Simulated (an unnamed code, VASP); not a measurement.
# Ca3AlN3 (P2_1/c): VASP beside the unnamed code, part 3 of 3

Aim: how closely do two programs agree when they are given the same cell, functional and k mesh? Of the first pair: The structure shown is the start of the unnamed-code relaxation below; VASP solves that cell, so the two are compared at the walk's first step.

VASP 6.6.1 and the unnamed code.

So far. Step 3 (VASP: single point, PBE, start cell, pair 1): The run ends at a pressure of 1.91 GPa, with forces up to 0.24 eV/Å.

## (6) VASP: single point, PBE, relaxed cell, pair 2

Level of this step: PBE; plane waves and PAW (Ca_sv, Al, N) (VASP).

The same cell, functional, mesh and smearing now go to VASP, with its own data sets.

File INCAR:

```
SYSTEM = Ca3AlN3
PREC = Accurate
ENCUT = 600
EDIFF = 1E-06
NELM = 120
ISMEAR = -1
SIGMA = 0.01
LREAL = .FALSE.
ALGO = Normal
GGA = PE
NBANDS = 116
LORBIT = 11
LWAVE = .FALSE.
LCHARG = .FALSE.
ISIF = 2
LASPH = .TRUE.
GGA_COMPAT = .FALSE.
EFERMI = MIDGAP
KPAR = 4
```

File POSCAR:

```
Ca3AlN3
1.0
    6.8937406884      0.0000000000      0.0023454506
    0.0000000000      6.1403835021      0.0000000000
   -0.6492812721      0.0000000000      9.8208766684
Ca Al N
12 4 12
Direct
    0.3552711514      0.2840457938      0.8061349580
    0.6447288486      0.7840457938      0.6938650420
    0.6447288486      0.7159542062      0.1938650420
    0.3552711514      0.2159542062      0.3061349580
    0.6301018679      0.2963161048      0.5769196744
    0.3698981321      0.7963161048      0.9230803256
    0.3698981321      0.7036838952      0.4230803256
    0.6301018679      0.2036838952      0.0769196744
    0.9238631666      0.1410046208      0.8490819451
    0.0761368334      0.6410046208      0.6509180549
    0.0761368334      0.8589953792      0.1509180549
    0.9238631666      0.3589953792      0.3490819451
    0.1600884590      0.4088935999      0.0610168823
    0.8399115410      0.9088935999      0.4389831177
    0.8399115410      0.5911064001      0.9389831177
    0.1600884590      0.0911064001      0.5610168823
    0.6628389802      0.0676741488      0.3205577627
    0.3371610198      0.5676741488      0.1794422373
    0.3371610198      0.9323258512      0.6794422373
    0.6628389802      0.4323258512      0.8205577627
    0.2593139426      0.1233145772      0.0296773036
    0.7406860574      0.6233145772      0.4703226964
    0.7406860574      0.8766854228      0.9703226964
    0.2593139426      0.3766854228      0.5296773036
    0.8947041291      0.0381149635      0.6172894389
    0.1052958709      0.5381149635      0.8827105611
    0.1052958709      0.9618850365      0.3827105611
    0.8947041291      0.4618850365      0.1172894389
```

File KPOINTS:

```
Automatic mesh
0
Gamma
4 5 3
0 0 0
```

The projector-augmented-wave data sets are Ca_sv, Al and N (PBE family, release 64).

Command:

```bash
$ mpirun -np 4 vasp_std
```

Log:

```text
[banner, memory and clock lines left out]
running    4 mpi-ranks, on    1 nodes
[...]
[... a notice as in an earlier step ...]

 LDA part: xc-table for (Slater+PW92), standard interpolation
 POSCAR, INCAR and KPOINTS ok, starting setup
[...]
entering main loop
       N       E                     dE             d eps       ncg     rms          rms(c)
DAV:   1     0.225718800298E+04    0.22572E+04   -0.10145E+05  4872   0.182E+03
DAV:   2     0.689133235977E+02   -0.21883E+04   -0.21274E+04  5324   0.525E+02
DAV:   3    -0.181386025892E+03   -0.25030E+03   -0.24695E+03  6984   0.147E+02
DAV:   4    -0.194988631010E+03   -0.13603E+02   -0.13549E+02  7216   0.338E+01
[...]
DAV:  14    -0.166520545655E+03    0.20236E-04   -0.15038E-04  6344   0.364E-02    0.222E-02
DAV:  15    -0.166520547582E+03   -0.19273E-05   -0.68739E-05  6712   0.210E-02    0.494E-03
DAV:  16    -0.166520547452E+03    0.12993E-06   -0.47137E-06  4688   0.673E-03
   1 F= -.16652055E+03 E0= -.16652055E+03  d E =0.000000E+00
```

From OUTCAR (step 6):

```text
  Total        0.5178975      0.5093231      0.5266673      0.0000000      0.0000000     -0.0707429
  in kB        1.9959238      1.9628789      2.0297217      0.0000000      0.0000000     -0.2726359
  external PRESSURE =       1.9961748 kB  Pullay stress =       0.0000000 kB

 POSITION                                       TOTAL-FORCE (eV/Angst)
 -----------------------------------------------------------------------------------
      1.92574      1.74415      7.91779        -0.011485     -0.003206     -0.004527
      3.99408      4.81434      6.81588         0.011485     -0.003206      0.004527
      4.31872      4.39623      1.90544         0.011485      0.003206      0.004527
      2.25038      1.32604      3.00735        -0.011485      0.003206     -0.004527
      3.96918      1.81949      5.66733        -0.009272     -0.005504     -0.002188
      1.95064      4.88969      9.06633         0.009272     -0.005504      0.002188
      2.27528      4.32089      4.15589         0.009272      0.005504      0.002188
      4.29382      1.25070      0.75690        -0.009272      0.005504     -0.002188
      5.81758      0.86582      8.34090         0.016096      0.002086      0.007820
      0.10224      3.93601      6.39276        -0.016096      0.002086     -0.007820
      0.42688      5.27456      1.48233        -0.016096     -0.002086     -0.007820
      6.14222      2.20437      3.43046         0.016096     -0.002086      0.007820
      1.06399      2.51076      0.59961        -0.007260      0.001768     -0.002124
      5.50511      5.58096      4.31317         0.007260      0.001768      0.002124
[...]
-----------------------------------------------------------------------------------
    total drift:                                0.000000     -0.000000      0.000000

  FREE ENERGIE OF THE ION-ELECTRON SYSTEM (eV)
  ---------------------------------------------------
  free  energy   TOTEN  =      -166.5205474524 eV

  energy  without entropy=     -166.5205474524  energy(sigma->0) =     -166.52054745

[... 1 part as in an earlier step ...]

[... 2 further parts left out ...]
[key lines of the parts left out:]
E-fermi :   5.0022
```

The run ends at a pressure of 0.20 GPa, with forces up to 0.047 eV/Å.

## (7) Side by side

What differs besides the data sets and the points named for the pairs above, as far as they apply: the cutoff is 420 eV in the unnamed code and 600 eV in VASP; the unnamed code's pressure holds a Pulay correction, VASP's none. Total energies have different zeros and are not compared.

Compared:

```csv
quantity,unnamed code,VASP,difference
pressure (GPa),0.00,0.20,-0.20
gap on the k mesh (eV),2.449,2.447,+0.002
```

The largest component of a force difference here is 35 meV/Å. A gap on the mesh is an upper bound, since the band edges may lie between its points.

## (8) Outcome

```yaml
r_m_s_force_difference_single_point_pbe_start_cell_pair_1: 16 meV/Å
r_m_s_force_difference_single_point_pbe_relaxed_cell_pair_2: 16 meV/Å
```

**Reading.** The r.m.s. force difference is 16 meV/Å (single point, PBE, start cell, pair 1), beyond the 12 meV/Å picked in this series as the mark of a large difference. What causes the difference of the single point, PBE, start cell, pair 1 pair stays open here. What causes the difference of the single point, PBE, relaxed cell, pair 2 pair stays open here. Such differences can come from data sets, numerical settings and the points named under the comparisons, not from the functional's error against experiment.

[Lines on the potential files, build, host, timing and source positions are cut from VASP's logs without a mark.]

[Logs are printed without paths, hosts, clocks, repeated set-up lines and the standing remarks that a program may print on its own settings, such as how far it seeks lower states.]

[Hosts, paths, dates, database ids (printed as entryN), source tags and the programs' standing remarks are cut or masked in the printed files.]

[VASP runs that did not converge can be left out without a line of their own.]
